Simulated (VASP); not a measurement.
# A VASP study of LaAsRuO (LDA): structure first, properties next

Wanted: the relaxed cell of LaAsRuO and its properties. The steps: full relaxation (LDA), second relaxation, density, ELF and potential (LDA), bands along the symmetry lines (LDA), density of states (LDA), zone-centre phonons (LDA), field gradients at the nuclei (LDA), volume scan with LDA and fit for LDA. The start is a computed cell from the Materials Project.

Method: LDA, no spin polarisation; plane waves and PAW (La, As, Ru_pv, O), in VASP 6.6.1.

## (1) Set-up

Before any relaxation, the start is as follows. It takes space group P4/nmm (No. 129, tetragonal). The conventional cell has a = 4.188 Å, b = 4.188 Å, c = 9.116 Å, α = 90.00°, β = 90.00°, γ = 90.00°. Nearest to La lie 4 Ru at 2.84 Å and 1 As at 3.14 Å and 4 O at 3.37 Å. Nearest to As lie 4 O at 2.15 Å. Nearest to Ru lie 4 La at 2.84 Å and 4 Ru at 2.96 Å. Nearest to O lie 4 As at 2.15 Å and 4 La at 3.37 Å. Farther neighbours and most contacts between anions are not listed.

## (2) Full relaxation (LDA)

The start need not lie at this functional's minimum. ISIF = 3 frees volume, shape and positions, and EDIFFG sets the threshold on forces and stress at which the search stops. LDA, the lowest rung, knows the local density alone.

The input, INCAR:

```
SYSTEM = LaAsRuO
PREC = Accurate
ENCUT = 520
EDIFF = 1E-06
NELM = 100
ISMEAR = 0
SIGMA = 0.05
LREAL = .FALSE.
ALGO = Normal
GGA = CA
NBANDS = 44
LASPH = .TRUE.
LORBIT = 11
LWAVE = .FALSE.
LCHARG = .FALSE.
KPAR = 4
IBRION = 2
NSW = 60
ISIF = 3
EDIFFG = -0.01
```

The input, POSCAR:

```
LaAsRuO
1.0
    4.1875720000      0.0000000000      0.0000000000
    0.0000000000      4.1875720000      0.0000000000
    0.0000000000      0.0000000000      9.1158540000
La As Ru O
2 2 2 2
Direct
    0.0000000000      0.5000000000      0.7898370000
    0.5000000000      0.0000000000      0.2101630000
    0.0000000000      0.5000000000      0.4451850000
    0.5000000000      0.0000000000      0.5548150000
    0.0000000000      0.0000000000      0.0000000000
    0.5000000000      0.5000000000      0.0000000000
    0.0000000000      0.0000000000      0.5000000000
    0.5000000000      0.5000000000      0.5000000000
```

The input, KPOINTS:

```
Automatic mesh
0
Gamma
6 6 3
0 0 0
```

The projector-augmented-wave data sets are La, As, Ru_pv and O (LDA family, release 64).

Launch:

```bash
> mpirun -np 4 vasp_std
```

Output:

```text
[banner, memory and clock lines left out]
running    4 mpi-ranks, on    1 nodes
 distrk:  each k-point on    1 cores,    4 groups
 distr:  one band on    1 cores,    1 groups

 POSCAR found type information on POSCAR LaAsRuO
 POSCAR found :  4 types and       8 ions
 LDA part: xc-table for (Slater(with rela. corr.)+CA(PZ))
 , standard interpolation
 POSCAR, INCAR and KPOINTS ok, starting setup
 FFT: planning ... GRIDC
 FFT: planning ... GRID_SOFT
 FFT: planning ... GRID
 WAVECAR not read
 entering main loop
       N       E                     dE             d eps       ncg     rms          rms(c)
DAV:   1     0.960624127720E+03    0.96062E+03   -0.30868E+04  1904   0.232E+03
DAV:   2     0.140269245967E+03   -0.82035E+03   -0.79666E+03  2064   0.495E+02
DAV:   3    -0.195619441598E+02   -0.15983E+03   -0.15452E+03  2528   0.234E+02
DAV:   4    -0.553375500808E+02   -0.35776E+02   -0.34700E+02  3268   0.729E+01
DAV:   5    -0.603691127712E+02   -0.50316E+01   -0.49580E+01  3280   0.280E+01    0.133E+01
DAV:   6    -0.576983688935E+02    0.26707E+01   -0.80601E+01  2800   0.211E+01    0.117E+01
DAV:   7    -0.567923859496E+02    0.90598E+00   -0.27143E+01  2944   0.255E+01    0.759E+00
DAV:   8    -0.559554034431E+02    0.83698E+00   -0.80276E+00  3304   0.119E+01    0.296E+00
DAV:   9    -0.559110970661E+02    0.44306E-01   -0.89502E-01  3008   0.408E+00    0.119E+00
DAV:  10    -0.558864284182E+02    0.24669E-01   -0.17556E-01  3232   0.249E+00    0.343E-01
DAV:  11    -0.558867943281E+02   -0.36591E-03   -0.21821E-02  3024   0.624E-01    0.198E-01
DAV:  12    -0.558863962744E+02    0.39805E-03   -0.27306E-03  3096   0.293E-01    0.497E-02
DAV:  13    -0.558863924616E+02    0.38129E-05   -0.42464E-04  3176   0.112E-01    0.180E-02
DAV:  14    -0.558863955103E+02   -0.30487E-05   -0.33943E-05  3104   0.321E-02    0.923E-03
DAV:  15    -0.558863957621E+02   -0.25181E-06   -0.22291E-06  1816   0.112E-02
   1 F= -.55886396E+02 E0= -.55882133E+02  d E =-.558864E+02
 curvature:   0.00 expect dE= 0.000E+00 dE for cont linesearch  0.000E+00
 trial: gam= 0.00000 g(F)=  0.256E-01 g(S)=  0.825E+00 ort = 0.000E+00 (trialstep = 0.100E+01)
 search vector abs. value=  0.851E+00
 bond charge predicted
       N       E                     dE             d eps       ncg     rms          rms(c)
DAV:   1    -0.718899892277E+02   -0.16004E+02   -0.30945E+02  2436   0.112E+02    0.422E+01
DAV:   2    -0.739282348165E+02   -0.20382E+01   -0.26070E+02  2896   0.789E+01    0.243E+01
DAV:   3    -0.560997687413E+02    0.17828E+02   -0.10990E+02  3152   0.575E+01    0.823E+00
DAV:   4    -0.560595162168E+02    0.40253E-01   -0.68759E+00  2984   0.172E+01    0.601E+00
DAV:   5    -0.560317534072E+02    0.27763E-01   -0.12584E+00  3152   0.620E+00    0.441E+00
DAV:   6    -0.560099752053E+02    0.21778E-01   -0.23041E-01  3168   0.279E+00    0.183E+00
DAV:   7    -0.560130485472E+02   -0.30733E-02   -0.60756E-02  3248   0.112E+00    0.926E-01
DAV:   8    -0.560116519058E+02    0.13966E-02   -0.55268E-02  3176   0.102E+00    0.257E-01
DAV:   9    -0.560112867148E+02    0.36519E-03   -0.95893E-03  3100   0.577E-01    0.117E-01
DAV:  10    -0.560111405011E+02    0.14621E-03   -0.11573E-03  2940   0.225E-01    0.575E-02
DAV:  11    -0.560111451143E+02   -0.46131E-05   -0.30344E-04  3092   0.855E-02    0.259E-02
DAV:  12    -0.560111350502E+02    0.10064E-04   -0.60315E-05  3096   0.378E-02    0.867E-03
DAV:  13    -0.560111335849E+02    0.14653E-05   -0.82503E-06  2272   0.152E-02    0.422E-03
DAV:  14    -0.560111335334E+02    0.51500E-07   -0.17941E-06  1332   0.103E-02
   2 F= -.56011134E+02 E0= -.56008408E+02  d E =-.124738E+00
[... from here on, the cycles between the ionic steps are left out ...]
   3 F= -.56151372E+02 E0= -.56148129E+02  d E =-.264976E+00
   4 F= -.56151358E+02 E0= -.56148166E+02  d E =-.264962E+00
   5 F= -.56180588E+02 E0= -.56177836E+02  d E =-.292297E-01
   6 F= -.56195575E+02 E0= -.56191532E+02  d E =-.442164E-01
   7 F= -.56205292E+02 E0= -.56202182E+02  d E =-.971709E-02
   8 F= -.56207140E+02 E0= -.56204366E+02  d E =-.115657E-01
   9 F= -.56212345E+02 E0= -.56209591E+02  d E =-.520519E-02
  10 F= -.56217932E+02 E0= -.56214913E+02  d E =-.107919E-01
  11 F= -.56217951E+02 E0= -.56214933E+02  d E =-.108112E-01
  12 F= -.56218314E+02 E0= -.56215243E+02  d E =-.362219E-03
  13 F= -.56218440E+02 E0= -.56215298E+02  d E =-.488274E-03
  14 F= -.56218609E+02 E0= -.56215458E+02  d E =-.169555E-03
  15 F= -.56218638E+02 E0= -.56215482E+02  d E =-.198477E-03
  16 F= -.56218640E+02 E0= -.56215476E+02  d E =-.200207E-03
  17 F= -.56218633E+02 E0= -.56215480E+02  d E =-.193358E-03
  18 F= -.56218638E+02 E0= -.56215482E+02  d E =-.198220E-03
  19 F= -.56218639E+02 E0= -.56215483E+02  d E =-.199537E-03
  20 F= -.56218640E+02 E0= -.56215481E+02  d E =-.200105E-03
  21 F= -.56218675E+02 E0= -.56215539E+02  d E =-.349817E-04
 trial-energy change:   -0.000035  1 .order   -0.000038   -0.000051   -0.000026
 step:   1.4281(harm=  1.4281)  dis= 0.00173  next Energy=   -56.218691 (dE=-0.517E-04)
 bond charge predicted
       N       E                     dE             d eps       ncg     rms          rms(c)
DAV:   1    -0.562186891682E+02   -0.14478E-04   -0.38875E-03  2376   0.344E-01    0.564E-02
DAV:   2    -0.562187049568E+02   -0.15789E-04   -0.66523E-04  2840   0.158E-01    0.278E-02
DAV:   3    -0.562186940089E+02    0.10948E-04   -0.19954E-04  2904   0.701E-02    0.211E-02
DAV:   4    -0.562186886183E+02    0.53906E-05   -0.27397E-05  2648   0.292E-02    0.650E-03
DAV:   5    -0.562186887189E+02   -0.10058E-06   -0.34521E-06  1548   0.148E-02
  22 F= -.56218689E+02 E0= -.56215573E+02  d E =-.489499E-04
 curvature:  -0.72 expect dE=-0.580E-04 dE for cont linesearch -0.220E-06
 trial: gam= 1.04920 g(F)=  0.829E-05 g(S)=  0.726E-04 ort = 0.472E-05 (trialstep = 0.362E+00)
 search vector abs. value=  0.171E-03
 reached required accuracy - stopping structural energy minimisation
```

Wall time 4.9 min (4 MPI ranks of Intel Xeon 6975P-C (Granite Rapids), shared host); peak memory 1.3 GiB; 16 min of CPU time.

Lines that name or quote the potential files are left out of all logs, and their timing lines are given in words.

Parts of OUTCAR (step 2):

```text
ion  position               nearest neighbor table
   1  0.000  0.500  0.790-   5 2.84   6 2.84   5 2.84   6 2.84   3 3.14
   2  0.500  0.000  0.210-   5 2.84   6 2.84   6 2.84   5 2.84   4 3.14
   3  0.000  0.500  0.445-   7 2.15   8 2.15   7 2.15   8 2.15   1 3.14
   4  0.500  0.000  0.555-   7 2.15   8 2.15   8 2.15   7 2.15   2 3.14
   5  0.000  0.000  0.000-   1 2.84   2 2.84   1 2.84   2 2.84   6 2.96   6 2.96   6 2.96   6 2.96

  LATTYP: Found a simple tetragonal cell.
 ALAT       =     4.1875720000
 C/A-ratio  =     2.1768829288

 Subroutine GETGRP returns: Found 16 space group operations
 (whereof  8 operations were pure point group operations)

The static configuration has the point symmetry D_2d.
 The point group associated with its full space group is D_4h.

 Found     20 irreducible k-points:

   k-points           NKPTS =     20   k-points in BZ     NKDIM =     20   number of bands    NBANDS=     44

   dimension x,y,z NGX =    32 NGY =   32 NGZ =   70
   dimension x,y,z NGXF=    64 NGYF=   64 NGZF=  140

   ENCUT  =  520.0 eV  38.22 Ry    6.18 a.u.   7.79  7.79 16.95*2*pi/ulx,y,z

   NELECT =      72.0000    total number of electrons

 k-points in reciprocal lattice and weights: Automatic mesh
   0.00000000  0.00000000  0.00000000       0.009
   0.16666667  0.00000000  0.00000000       0.037
   0.33333333  0.00000000  0.00000000       0.037
   0.50000000  0.00000000  0.00000000       0.019
   0.16666667  0.16666667  0.00000000       0.037
   0.33333333  0.16666667  0.00000000       0.074
   0.50000000  0.16666667  0.00000000       0.037
   0.33333333  0.33333333  0.00000000       0.037
   0.50000000  0.33333333  0.00000000       0.037
[...]
0.50000000  0.33333333  0.33333333       0.074
   0.50000000  0.50000000  0.33333333       0.019

 average (electrostatic) potential at core
       1 -94.4663       2 -94.4663       3 -50.7419       4 -50.7419       5 -70.4034
       6 -70.4034       7 -69.7844       8 -69.7844

 E-fermi :   8.2776

 k-point     1 :       0.0000    0.0000    0.0000
  band No.  band energies     occupation
    ...
     31       6.3083      2.00000
     32       7.2616      2.00000
     33       7.8437      2.00000
     34       7.8575      2.00000
     35       7.8575      2.00000
     36       8.6335      0.00000
     37       9.7307      0.00000
     38      10.0571      0.00000
     39      10.0571      0.00000
     40      10.3049      0.00000
    ...

 k-point     2 :       0.1667    0.0000    0.0000
  band No.  band energies     occupation
    ...
     31       6.5301      2.00000
     32       7.1653      2.00000
     33       7.5802      2.00000
     34       7.6712      2.00000
     35       8.2114      1.93881
     36       8.5465      0.00000
     37       9.1595      0.00000
     38       9.5968      0.00000
     39       9.7265      0.00000
     40       9.9700      0.00000
    ...

 k-point     3 :       0.3333    0.0000    0.0000
  band No.  band energies     occupation
    ...
     33       7.2656      2.00000
     34       7.7158      2.00000
     35       7.7263      2.00000
     36       7.9716      2.00000
     37       8.0180      2.00000
     38       9.0606      0.00000
     39       9.3764      0.00000
     40       9.7510      0.00000
     41       9.9235      0.00000
     42      10.5826      0.00000
    ...

  Total       -0.0626501     -0.0626501     -0.0646883      0.0000000      0.0000000      0.0000000
  in kB       -0.6919213     -0.6919213     -0.7144316      0.0000000      0.0000000      0.0000000
  external PRESSURE =      -0.6994247 kB  Pullay stress =       0.0000000 kB

  energy-cutoff  :      520.00
  volume of cell :      145.07
      direct lattice vectors                 reciprocal lattice vectors
     4.080517745  0.000000000  0.000000000     0.245066941  0.000000000  0.000000000
     0.000000000  4.080517745  0.000000000     0.000000000  0.245066941  0.000000000
     0.000000000 -0.000000000  8.712549843     0.000000000 -0.000000000  0.114776962

 POSITION                                       TOTAL-FORCE (eV/Angst)
 -----------------------------------------------------------------------------------
      0.00000      2.04026      6.88613        -0.000000      0.000000     -0.007313
      2.04026     -0.00000      1.82642        -0.000000     -0.000000      0.007313
      0.00000      2.04026      3.76505        -0.000000      0.000000     -0.005696
      2.04026     -0.00000      4.94750        -0.000000     -0.000000      0.005696
      0.00000      0.00000      0.00000        -0.000000      0.000000      0.000000
      2.04026      2.04026      0.00000         0.000000     -0.000000      0.000000
      0.00000     -0.00000      4.35627        -0.000000     -0.000000      0.000000
      2.04026      2.04026      4.35627         0.000000     -0.000000      0.000000
 -----------------------------------------------------------------------------------
    total drift:                                0.000000     -0.000000     -0.000000

  FREE ENERGIE OF THE ION-ELECTRON SYSTEM (eV)
  ---------------------------------------------------
  free  energy   TOTEN  =       -56.2186887189 eV

  energy  without entropy=      -56.2124574687  energy(sigma->0) =      -56.21557309

 reached required accuracy - stopping structural energy minimisation

 total charge
# of ion       s       p       d       f       tot
--------------------------------------------------
    1        2.060   5.538   1.016   0.312   8.925
    2        2.060   5.538   1.016   0.312   8.925
    3        1.362   1.209   0.091   0.000   2.662
    4        1.362   1.209   0.091   0.000   2.662
    5        0.384   6.086   6.322   0.000  12.792
    6        0.384   6.086   6.322   0.000  12.792
    7        1.611   3.305   0.000   0.000   4.917
    8        1.611   3.305   0.000   0.000   4.917
--------------------------------------------------
tot         10.834  32.276  14.857   0.625  58.592

[... 3 further parts left out ...]
```

This run has no spin polarisation, although Ru can carry a moment. The k-mesh is coarse for a metal. After so large a change of volume the plane waves of the start cell no longer fit, so the final stress carries a basis-set error. The run keeps the 16 symmetry operations of its start, so it cannot find a distortion of lower symmetry.

Step by step:

| step | energy less that of the first step (eV) | largest force (eV/Å) | pressure (GPa) | volume (Å³) |
| --- | --- | --- | --- | --- |
| 1 | 0.0000 | 0.5144 | -6.75 | 159.85 |
| 2 | -0.1247 | 0.8797 | 6.16 | 141.16 |
| 3 | -0.2650 | 0.4665 | -0.07 | 148.57 |
| 4 | -0.2650 | 0.4781 | 0.10 | 148.35 |
| 5 | -0.2942 | 0.3790 | 0.15 | 147.55 |
| 6 | -0.3092 | 0.2203 | 0.28 | 146.36 |
| 7 | -0.3189 | 0.1498 | -0.51 | 146.95 |
| 8 | -0.3207 | 0.0960 | -1.00 | 147.33 |
| 9 | -0.3259 | 0.0640 | -0.80 | 146.79 |
| 10 | -0.3315 | 0.0216 | -0.23 | 145.46 |
| 11 | -0.3316 | 0.0284 | -0.18 | 145.37 |
| 12 | -0.3319 | 0.0114 | -0.06 | 145.18 |
| 13 | -0.3320 | 0.0213 | 0.11 | 144.94 |
| 14 | -0.3322 | 0.0193 | 0.03 | 144.98 |
| 15 | -0.3322 | 0.0236 | -0.02 | 145.02 |
| 16 | -0.3322 | 0.0191 | 0.02 | 145.01 |
| 17 | -0.3322 | 0.0200 | 0.03 | 145.00 |
| 18 | -0.3322 | 0.0231 | 0.01 | 145.01 |
| 19 | -0.3322 | 0.0241 | 0.01 | 145.01 |
| 20 | -0.3322 | 0.0246 | 0.02 | 145.01 |
| 21 | -0.3323 | 0.0163 | -0.04 | 145.04 |
| 22 | -0.3323 | 0.0073 | -0.07 | 145.07 |

```
conventional cell, symmetrised  before  after  change
                         a (Å)   4.188  4.081  -2.6 %
                         b (Å)   4.188  4.081  -2.6 %
                         c (Å)   9.116  8.713  -4.4 %
              volume (Å³/atom)   19.98  18.13  -9.2 %
```

The atoms that moved most (Å, as changes of fractional coordinates times the final cell):

```
atom     dx     dy      dz  length
 As4  0.000  0.000   0.114   0.114
 As3  0.000  0.000  -0.114   0.114
```

The relaxed structure:

```xyz
8
Lattice="4.0805 0.0000 0.0000 0.0000 4.0805 0.0000 0.0000 0.0000 8.7125" Properties=species:S:1:pos:R:3 pbc="T T T"
La    0.0000    2.0403    6.8861
La    2.0403    0.0000    1.8264
As    0.0000    2.0403    3.7650
As    2.0403    0.0000    4.9475
Ru    0.0000    0.0000    0.0000
Ru    2.0403    2.0403    0.0000
O     0.0000    0.0000    4.3563
O     2.0403    2.0403    4.3563
```

Numbers from this step:

```
electrons                       : 72
bands                           : 44
irreducible k-points            : 20
symmetry operations             : 16
free energy (TOTEN)             : -56.2187 eV
energy at zero smearing         : -56.2156 eV
Fermi energy                    : 8.278 eV
pressure                        : -0.06994 GPa
metallic                        : yes
SCF cycles over all ionic steps : 164
```

It ends with a largest force of 0.007 eV/Å and a pressure of -0.07 GPa.

(Part 1 of 8 ends here.)

[Lines on the potential files, build, host, timing and source positions are cut from VASP's logs without a mark.]

[Logs are printed without paths, hosts, clocks, repeated set-up lines and the standing remarks that a program may print on its own settings, such as how far it seeks lower states.]

[Hosts, paths, dates, database ids (printed as entryN), source tags and the programs' standing remarks are cut or masked in the printed files.]

[A measured line is paired with the nearest computed mode of its activity, which favours agreement.]

[In band tables of VASP the shares of atoms and orbitals are scaled to a sum of 1 inside the atoms' spheres.]
